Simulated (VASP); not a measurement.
# Lattice of SrCo2P2, functional by functional

Aim: relax SrCo2P2 at several levels of theory and compare the cells. The starting structure is a measured crystal structure from the Crystallography Open Database. The first relaxation on each setting starts from this cell expanded by 3 % in volume.

Program: VASP 6.6.1. Level of theory: Kohn-Sham DFT with plane waves and PAW; PBEsol, LDA, PBE, PBEsol + D3(BJ), r2SCAN, r2SCAN + rVV10, optB86b-vdW and RPBE. Results are calculated unless marked as measured.

## 1. The structure

Symmetry: I4/mmm, No. 139, tetragonal system. Conventional cell: a = 3.794 Å, b = 3.794 Å, c = 11.610 Å, α = 90.00°, β = 90.00°, γ = 90.00°. Nearest to Sr lie 8 P at 3.18 Å and 8 Co at 3.47 Å. Co has 4 P at 2.24 Å and 4 Co at 2.68 Å and 4 Sr at 3.47 Å nearest. P has 4 Co at 2.24 Å and 4 Sr at 3.18 Å nearest. Farther neighbours are not listed.

Structure file:

```cif
data_structure
_symmetry_space_group_name_H-M 'P 1'
_symmetry_Int_Tables_number 1
_cell_length_a 3.7940
_cell_length_b 3.7940
_cell_length_c 6.3949
_cell_angle_alpha 107.256
_cell_angle_beta 72.744
_cell_angle_gamma 90.000
_cell_volume 83.56
loop_
_atom_site_label
_atom_site_type_symbol
_atom_site_fract_x
_atom_site_fract_y
_atom_site_fract_z
_atom_site_occupancy
Sr1 Sr 0.00000 0.00000 0.00000 1
Co2 Co 0.25000 0.25000 0.50000 1
Co3 Co 0.75000 0.75000 0.50000 1
P4 P 0.64750 0.35250 0.70500 1
P5 P 0.35250 0.64750 0.29500 1
```

## 2. Relaxation with PBEsol

PBEsol restores the gradient expansion of exchange and is tuned for the cells of solids. This run starts from the cell of an earlier relaxation, which isn't shown; the restart sets up the plane waves anew.

INCAR

```
SYSTEM = SrCo2P2
PREC = Accurate
ENCUT = 450
EDIFF = 1E-06
NELM = 100
ISMEAR = 1
SIGMA = 0.15
LREAL = .FALSE.
ALGO = Normal
GGA = PS
NBANDS = 27
ISPIN = 2
MAGMOM = 0 2 -2 0 0
LASPH = .TRUE.
LMAXMIX = 4
LORBIT = 11
LWAVE = .FALSE.
LCHARG = .FALSE.
KPAR = 8
IBRION = 2
NSW = 50
ISIF = 3
EDIFFG = -0.006
```

POSCAR

```
SrCo2P2
1.0
    0.0000000000     -3.6777805795      0.0000000000
   -3.6777805795      0.0000000000      0.0000000000
    1.8388902897     -1.8388902897     -5.8536271211
Sr Co P
1 2 2
Direct
    0.0000000000      0.0000000000      0.0000000000
    0.2500000000      0.2500000000      0.5000000000
    0.7500000000      0.7500000000      0.5000000000
    0.6483183594      0.3516816406      0.7033632813
    0.3516816406      0.6483183594      0.2966367187
```

KPOINTS

```
Automatic mesh
0
Gamma
8 8 8
0 0 0
```

PAW data sets: Sr_sv, Co and P (PBE family, release 64).

Command:

```sh
mpirun -np 8 vasp_std
```

The program printed:

```text
[banner, memory and clock lines left out]
running    8 mpi-ranks, on    1 nodes
 distrk:  each k-point on    1 cores,    8 groups
 distr:  one band on    1 cores,    1 groups

 POSCAR found type information on POSCAR SrCoP
 POSCAR found :  3 types and       5 ions
|                                                                             |
|           W    W    AA    RRRRR   N    N  II  N    N   GGGG   !!!           |
|           W    W   A  A   R    R  NN   N  II  NN   N  G    G  !!!           |
|           W    W  A    A  R    R  N N  N  II  N N  N  G       !!!           |
|           W WW W  AAAAAA  RRRRR   N  N N  II  N  N N  G  GGG   !            |
|           WW  WW  A    A  R   R   N   NN  II  N   NN  G    G                |
|           W    W  A    A  R    R  N    N  II  N    N   GGGG   !!!           |
|                                                                             |
|     For optimal performance we recommend to set                             |
|       NCORE = 2 up to number-of-cores-per-socket                            |
|     NCORE specifies how many cores store one orbital (NPAR=cpu/NCORE).      |
|     This setting can greatly improve the performance of VASP for DFT.       |
|     The default, NCORE=1 might be grossly inefficient on modern             |
|     multi-core architectures or massively parallel machines. Do your        |
|     Unfortunately you need to use the default for GW and RPA                |
|     calculations (for HF NCORE is supported but not extensively tested      |
|     yet).                                                                   |
|                                                                             |

|                                                                             |
|               ----> ADVICE to this user running VASP <----                  |
|                                                                             |
|     You enforced a specific xc type in the INCAR file but a different       |
|     [... a line on the potential file left out ...]
|     I HOPE YOU KNOW WHAT YOU ARE DOING!                                     |
|                                                                             |

 LDA part: xc-table for (Slater+PW92), standard interpolation
 POSCAR, INCAR and KPOINTS ok, starting setup
 FFT: planning ... GRIDC
 FFT: planning ... GRID_SOFT
 FFT: planning ... GRID
 WAVECAR not read
 entering main loop
       N       E                     dE             d eps       ncg     rms          rms(c)
DAV:   1     0.264164387226E+03    0.26416E+03   -0.15800E+04  6372   0.134E+03
DAV:   2    -0.141753727831E+02   -0.27834E+03   -0.26740E+03  6426   0.322E+02
DAV:   3    -0.365108854211E+02   -0.22336E+02   -0.21786E+02  7945   0.103E+02
DAV:   4    -0.375245780626E+02   -0.10137E+01   -0.10069E+01 10516   0.201E+01
DAV:   5    -0.375557861748E+02   -0.31208E-01   -0.31183E-01  9264   0.289E+00    0.339E+01
DAV:   6    -0.507896385546E+02   -0.13234E+02   -0.13009E+02  8185   0.146E+02    0.380E+01
DAV:   7    -0.327882533567E+02    0.18001E+02   -0.51158E+01  7968   0.113E+02    0.103E+01
DAV:   8    -0.336175832566E+02   -0.82933E+00   -0.82260E+00  8958   0.158E+01    0.826E+00
DAV:   9    -0.333361759693E+02    0.28141E+00   -0.10260E+00  8866   0.127E+01    0.301E+00
DAV:  10    -0.333454888754E+02   -0.93129E-02   -0.94710E-02  8420   0.255E+00    0.212E+00
DAV:  11    -0.333419848656E+02    0.35040E-02   -0.15567E-02 10499   0.135E+00    0.559E-01
DAV:  12    -0.333413739970E+02    0.61087E-03   -0.62606E-03  9248   0.909E-01    0.329E-01
DAV:  13    -0.333410154203E+02    0.35858E-03   -0.12752E-03  9826   0.455E-01    0.163E-01
DAV:  14    -0.333409830504E+02    0.32370E-04   -0.12351E-04 10114   0.859E-02    0.925E-02
DAV:  15    -0.333409717190E+02    0.11331E-04   -0.18734E-05 10082   0.547E-02    0.457E-02
DAV:  16    -0.333409677603E+02    0.39588E-05   -0.98888E-06  9886   0.284E-02    0.142E-02
DAV:  17    -0.333409675326E+02    0.22764E-06   -0.10209E-06  4171   0.104E-02
   1 F= -.33340968E+02 E0= -.33337948E+02  d E =-.333410E+02  mag=     0.0000
[... from here on, the cycles between the ionic steps are left out ...]
   2 F= -.33340964E+02 E0= -.33337969E+02  d E =0.381119E-05  mag=    -0.0000
   3 F= -.33340906E+02 E0= -.33337982E+02  d E =0.617465E-04  mag=    -0.0000
   4 F= -.33340957E+02 E0= -.33337996E+02  d E =0.107503E-04  mag=    -0.0000
   5 F= -.33340962E+02 E0= -.33337984E+02  d E =0.566793E-05  mag=     0.0000
   6 F= -.33340962E+02 E0= -.33337979E+02  d E =0.509308E-05  mag=    -0.0000
   7 F= -.33340973E+02 E0= -.33338001E+02  d E =-.104314E-04  mag=     0.0000
   8 F= -.33340977E+02 E0= -.33338030E+02  d E =-.148718E-04  mag=    -0.0000
   9 F= -.33340859E+02 E0= -.33337938E+02  d E =0.103372E-03  mag=     0.0000
  10 F= -.33340953E+02 E0= -.33338008E+02  d E =0.955573E-05  mag=     0.0000
  11 F= -.33340968E+02 E0= -.33338008E+02  d E =-.526382E-05  mag=    -0.0000
  12 F= -.33340974E+02 E0= -.33338012E+02  d E =-.114524E-04  mag=    -0.0000
  13 F= -.33340976E+02 E0= -.33338014E+02  d E =-.131490E-04  mag=     0.0000
  14 F= -.33340976E+02 E0= -.33338015E+02  d E =-.139949E-04  mag=    -0.0000
  15 F= -.33340984E+02 E0= -.33338021E+02  d E =-.728235E-05  mag=     0.0000
  16 F= -.33340955E+02 E0= -.33338018E+02  d E =0.209508E-04  mag=     0.0000
  17 F= -.33340979E+02 E0= -.33338045E+02  d E =-.241362E-05  mag=    -0.0000
  18 F= -.33340983E+02 E0= -.33338040E+02  d E =-.654567E-05  mag=    -0.0000
  19 F= -.33340983E+02 E0= -.33338034E+02  d E =-.681517E-05  mag=     0.0000
 curvature:  -0.03 expect dE=-0.766E-06 dE for cont linesearch -0.351E-06
 ZBRENT: interpolating
 opt :   0.3009  next Energy=   -33.340984 (dE=-0.740E-05)
 bond charge predicted
       N       E                     dE             d eps       ncg     rms          rms(c)
DAV:   1    -0.333409839910E+02   -0.78113E-06   -0.91456E-06  6566   0.338E-02    0.107E-02
DAV:   2    -0.333409893846E+02   -0.53936E-05   -0.30188E-05  8014   0.754E-02    0.231E-02
DAV:   3    -0.333409830992E+02    0.62855E-05   -0.17390E-05  7520   0.594E-02    0.228E-03
DAV:   4    -0.333409831600E+02   -0.60828E-07   -0.63687E-07  3217   0.431E-03
  20 F= -.33340983E+02 E0= -.33338032E+02  d E =-.672555E-05  mag=    -0.0000
 curvature:  -0.05 expect dE=-0.367E-06 dE for cont linesearch -0.355E-07
 trial: gam= 0.00000 g(F)=  0.222E-05 g(S)=  0.550E-05 ort =-0.648E-05 (trialstep = 0.270E+00)
 search vector abs. value=  0.772E-05
 reached required accuracy - stopping structural energy minimisation
```

Elapsed: 2.8 min, on 8 MPI ranks of Intel Xeon 6975P-C (Granite Rapids), shared host; peak memory 3 GiB; 20 min of CPU time.

The logs omit lines about the potential files and the build; timing stands in the text.

From OUTCAR (step 2):

```text
ion  position               nearest neighbor table
   1  0.000  0.000  0.000-   4 3.13   5 3.13   4 3.13   5 3.13   4 3.13   5 3.13   5 3.13   4 3.13
                             3 3.46   2 3.46   3 3.46   2 3.46   2 3.46   3 3.46   2 3.46   3 3.46
   2  0.250  0.250  0.500-   5 2.19   4 2.19   4 2.19   5 2.19   3 2.60   3 2.60   3 2.60   3 2.60
                             1 3.46   1 3.46   1 3.46   1 3.46
   3  0.750  0.750  0.500-   5 2.19   4 2.19   4 2.19   5 2.19   2 2.60   2 2.60   2 2.60   2 2.60
                             1 3.46   1 3.46   1 3.46   1 3.46
   4  0.648  0.352  0.703-   2 2.19   3 2.19   3 2.19   2 2.19   1 3.13   1 3.13   1 3.13   1 3.13

  LATTYP: Found a body centered tetragonal cell.
 ALAT       =     3.6777805795
 C/A-ratio  =     3.1832389098

 Subroutine GETGRP returns: Found 16 space group operations
 (whereof 16 operations were pure point group operations)

The static configuration has the point symmetry D_4h.

 Found     59 irreducible k-points:

   k-points           NKPTS =     59   k-points in BZ     NKDIM =     59   number of bands    NBANDS=     27

   dimension x,y,z NGX =    28 NGY =   28 NGZ =   48
   dimension x,y,z NGXF=    56 NGYF=   56 NGZF=   96

   ENCUT  =  450.0 eV  33.07 Ry    5.75 a.u.   6.36  6.36 11.08*2*pi/ulx,y,z

   NELECT =      38.0000    total number of electrons

 k-points in reciprocal lattice and weights: Automatic mesh
   0.00000000  0.00000000  0.00000000       0.002
   0.12500000  0.00000000  0.00000000       0.016
   0.25000000  0.00000000  0.00000000       0.016
   0.37500000  0.00000000 -0.00000000       0.016
   0.50000000  0.00000000  0.00000000       0.008
   0.12500000  0.12500000  0.00000000       0.008
   0.25000000  0.12500000  0.00000000       0.031
   0.37500000  0.12500000 -0.00000000       0.031
   0.50000000  0.12500000 -0.00000000       0.031
[...]
-0.12500000  0.12500000  0.37500000       0.008
   0.00000000  0.00000000  0.50000000       0.002

 average (electrostatic) potential at core
       1 -33.1842       2 -80.9500       3 -80.9500       4 -81.0797       5 -81.0797

 E-fermi :   7.6143

 spin component 1
 k-point     1 :       0.0000    0.0000    0.0000
  band No.  band energies     occupation
    ...
     15       5.9254      1.00000
     16       6.5514      1.00000
     17       6.8821      1.00000
     18       6.8821      1.00000
     19       7.3264      1.01029
     20       8.3183     -0.00000
     21       9.9822     -0.00000
     22       9.9822     -0.00000
     23      10.3250     -0.00000
     24      11.3025      0.00000
    ...

 k-point     2 :       0.1250    0.0000    0.0000
  band No.  band energies     occupation
    ...
     15       5.9507      1.00000
     16       6.4516      1.00000
     17       6.6634      1.00000
     18       6.6667      1.00000
     19       7.5588      0.79063
     20       8.0896     -0.00004
     21       9.7475     -0.00000
     22       9.8809     -0.00000
     23      10.1359     -0.00000
     24      11.7857      0.00000
    ...

 k-point     3 :       0.2500    0.0000    0.0000
  band No.  band energies     occupation
    ...
     15       6.0504      1.00000
     16       6.1720      1.00000
     17       6.2741      1.00000
     18       6.3753      1.00000
     19       7.5757      0.70992
     20       8.0053     -0.00071
     21       9.3151     -0.00000
     22       9.5391     -0.00000
     23      10.5335     -0.00000
     24      11.7292      0.00000
    ...

 k-point     4 :       0.3750    0.0000   -0.0000
  band No.  band energies     occupation
    ...
     15       5.7931      1.00000
     16       5.8039      1.00000
     17       5.9653      1.00000
     18       6.1915      1.00000
     19       7.5612      0.77984
     20       8.3827     -0.00000
     21       8.9291     -0.00000
     22       9.1743     -0.00000
     23      10.6428      0.00000
     24      11.7290      0.00000
    ...

 k-point     5 :       0.5000    0.0000    0.0000
  band No.  band energies     occupation
    ...
     14       5.3220      1.00000
     15       5.5181      1.00000
     16       5.5256      1.00000
     17       5.9056      1.00000
     18       6.0623      1.00000
     19       8.0174     -0.00048
     20       8.3238     -0.00000
     21       8.4157     -0.00000
     22       9.3824     -0.00000
     23      10.4351     -0.00000
    ...

 k-point     6 :       0.1250    0.1250    0.0000
  band No.  band energies     occupation
    ...
     15       5.9573      1.00000
     16       6.3717      1.00000
     17       6.4904      1.00000
     18       6.5342      1.00000
     19       7.5741      0.71812
     20       8.0148     -0.00052
     21       8.9578     -0.00000
     22      10.0563     -0.00000
     23      10.6497      0.00000
     24      11.7831      0.00000
    ...

  Total       -0.0168646     -0.0168646     -0.0010506      0.0000000      0.0000000     -0.0000000
  in kB       -0.3413761     -0.3413761     -0.0212663      0.0000000      0.0000000     -0.0000000
  external PRESSURE =      -0.2346729 kB  Pullay stress =       0.0000000 kB

  energy-cutoff  :      450.00
  volume of cell :       79.15
      direct lattice vectors                 reciprocal lattice vectors
    -0.000000000 -3.676699087  0.000000000    -0.000000000 -0.271983096  0.085395090
    -3.676699087 -0.000000000 -0.000000000    -0.271983096 -0.000000000 -0.085395090
     1.838349543 -1.838349543 -5.855137571     0.000000000 -0.000000000 -0.170790180

 POSITION                                       TOTAL-FORCE (eV/Angst)
 -----------------------------------------------------------------------------------
     -0.00000     -0.00000     -0.00000         0.000000      0.000000      0.000000
     -0.00000     -1.83835     -2.92757        -0.000000     -0.000000     -0.000000
     -1.83835     -3.67670     -2.92757        -0.000000      0.000000      0.000000
      0.00000     -3.67670     -4.11863        -0.000000      0.000000     -0.004799
     -1.83835     -1.83835     -1.73651         0.000000     -0.000000      0.004799
 -----------------------------------------------------------------------------------
    total drift:                                0.000000     -0.000000     -0.000000

  FREE ENERGIE OF THE ION-ELECTRON SYSTEM (eV)
  ---------------------------------------------------
  free  energy   TOTEN  =       -33.3409831600 eV

  energy  without entropy=      -33.3321292789  energy(sigma->0) =      -33.33803187

 reached required accuracy - stopping structural energy minimisation

 total charge
# of ion       s       p       d       tot
------------------------------------------
    1        2.010   5.747   0.283   8.040
    2        0.472   0.622   7.506   8.600
    3        0.472   0.622   7.506   8.600
    4        1.029   1.478   0.000   2.507
    5        1.029   1.478   0.000   2.507
--------------------------------------------------
tot          5.012   9.946  15.296  30.254

 magnetization (x)
# of ion       s       p       d       tot
------------------------------------------
    1        0.000   0.000   0.000   0.000
    2       -0.000  -0.000  -0.000  -0.000
    3        0.000   0.000   0.000   0.000
    4        0.000   0.000   0.000   0.000
    5        0.000   0.000   0.000   0.000
--------------------------------------------------
tot          0.000   0.000   0.000   0.000

[... 1 further part left out ...]
```

CONTCAR:

```
SrCo2P2
   1.00000000000000
    -0.0000000000000000   -3.6766990870638012    0.0000000000000081
    -3.6766990870638012   -0.0000000000000000   -0.0000000000000081
     1.8383495434819024   -1.8383495434819024   -5.8551375711823042
  Sr              Co              P
     1     2     2
Direct
     0.0000000000000000    0.0000000000000000    0.0000000000000000
     0.2500000000000000    0.2500000000000000    0.5000000000000000
     0.7500000000000000    0.7500000000000000    0.5000000000000000
     0.6482893940812623    0.3517106059187379    0.7034212119374776
     0.3517106059187379    0.6482893940812623    0.2965787880625227
```

Logs of long relaxations may skip ionic steps without a mark.

The moments of the start collapse, so the state is non-magnetic; other starts or orders were not tried. The PAW data sets were made with PBE, which is usual practice but a small mismatch for other functionals. The run keeps the 16 symmetry operations of its start, so it cannot find a distortion of lower symmetry.

With PBEsol the relaxed cell holds 15.830 Å³ an atom, -5.28 % against the measured cell, with a = 3.677 Å and c = 11.710 Å.

## 3. Relaxation with LDA

LDA, the lowest rung, knows the local density alone. This run starts from the cell of an earlier relaxation, which isn't shown; the restart sets up the plane waves anew.

INCAR: that of step 2 with these lines changed.

```diff
@@ -9,3 +9,3 @@
 ALGO = Normal
-GGA = PS
+GGA = CA
 NBANDS = 27
```

POSCAR

```
SrCo2P2
1.0
    0.0000000000     -3.6436250692      0.0000000000
   -3.6436250692      0.0000000000      0.0000000000
    1.8218125346     -1.8218125346     -5.8002891820
Sr Co P
1 2 2
Direct
    0.0000000000      0.0000000000      0.0000000000
    0.2500000000      0.2500000000      0.5000000000
    0.7500000000      0.7500000000      0.5000000000
    0.6481330462      0.3518669538      0.7037339076
    0.3518669538      0.6481330462      0.2962660924
```

KPOINTS is that of step 2.

Potentials, in the order of the species: Sr_sv, Co and P (LDA family, release 64).

Command:

```sh
mpirun -np 8 vasp_std
```

The program printed:

```text
[banner, memory and clock lines left out]
running    8 mpi-ranks, on    1 nodes
[...]
[... a notice as in an earlier step ...]

 LDA part: xc-table for (Slater(with rela. corr.)+CA(PZ))
 , standard interpolation
 POSCAR, INCAR and KPOINTS ok, starting setup
[...]
entering main loop
       N       E                     dE             d eps       ncg     rms          rms(c)
DAV:   1     0.268134247177E+03    0.26813E+03   -0.15856E+04  6372   0.137E+03
DAV:   2    -0.152696574545E+02   -0.28340E+03   -0.27205E+03  6402   0.328E+02
DAV:   3    -0.377125669006E+02   -0.22443E+02   -0.21905E+02  7934   0.105E+02
DAV:   4    -0.387226998905E+02   -0.10101E+01   -0.10035E+01 10496   0.203E+01
[...]
DAV:  15    -0.350884782046E+02    0.21347E-04   -0.20234E-05  9639   0.621E-02    0.757E-02
DAV:  16    -0.350884640781E+02    0.14126E-04   -0.52673E-05  9978   0.778E-02    0.903E-03
DAV:  17    -0.350884644532E+02   -0.37514E-06   -0.46406E-06  7914   0.148E-02
   1 F= -.35088464E+02 E0= -.35085559E+02  d E =-.350885E+02  mag=     0.0000
[... from here on, the cycles between the ionic steps are left out ...]
   2 F= -.35088478E+02 E0= -.35085591E+02  d E =-.133470E-04  mag=    -0.0000
   3 F= -.35088486E+02 E0= -.35085583E+02  d E =-.211177E-04  mag=    -0.0000
   4 F= -.35088477E+02 E0= -.35085572E+02  d E =-.128649E-04  mag=    -0.0000
[...]
reached required accuracy - stopping structural energy minimisation
```

The job ended after 36 s (8 MPI ranks; peak memory 2.6 GiB; 4.7 min of CPU time).

OUTCAR, selected parts (step 3):

```text
  Total        0.0154634      0.0154634      0.0267876      0.0000000      0.0000000      0.0000000
  in kB        0.3218229      0.3218229      0.5575020      0.0000000      0.0000000      0.0000000
  external PRESSURE =       0.4003826 kB  Pullay stress =       0.0000000 kB

 POSITION                                       TOTAL-FORCE (eV/Angst)
 -----------------------------------------------------------------------------------
     -0.00000     -0.00000     -0.00000         0.000000     -0.000000      0.000000
      0.00000     -1.82163     -2.89993        -0.000000     -0.000000      0.000000
     -1.82163     -3.64326     -2.89993         0.000000      0.000000     -0.000000
      0.00000     -3.64326     -4.08152         0.000000     -0.000000      0.000600
     -1.82163     -1.82163     -1.71834        -0.000000      0.000000     -0.000600
 -----------------------------------------------------------------------------------
    total drift:                                0.000000     -0.000000     -0.000000

  FREE ENERGIE OF THE ION-ELECTRON SYSTEM (eV)
  ---------------------------------------------------
  free  energy   TOTEN  =       -35.0884773181 eV

  energy  without entropy=      -35.0797605399  energy(sigma->0) =      -35.08557173

[... 3 parts as in an earlier step ...]

[... 2 further parts left out ...]
[key lines of the parts left out:]
E-fermi :   7.8522
```

With LDA the relaxed cell holds 15.397 Å³ an atom, -7.87 % against the measured cell, with a = 3.643 Å and c = 11.600 Å. That is -2.74 % from PBEsol.

(Continued in part 2 of 3.)

[Lines on the potential files, build, host, timing and source positions are cut from VASP's logs without a mark.]

[Logs are printed without paths, hosts, clocks, repeated set-up lines and the standing remarks that a program may print on its own settings, such as how far it seeks lower states.]

[Hosts, paths, dates, database ids (printed as entryN), source tags and the programs' standing remarks are cut or masked in the printed files.]
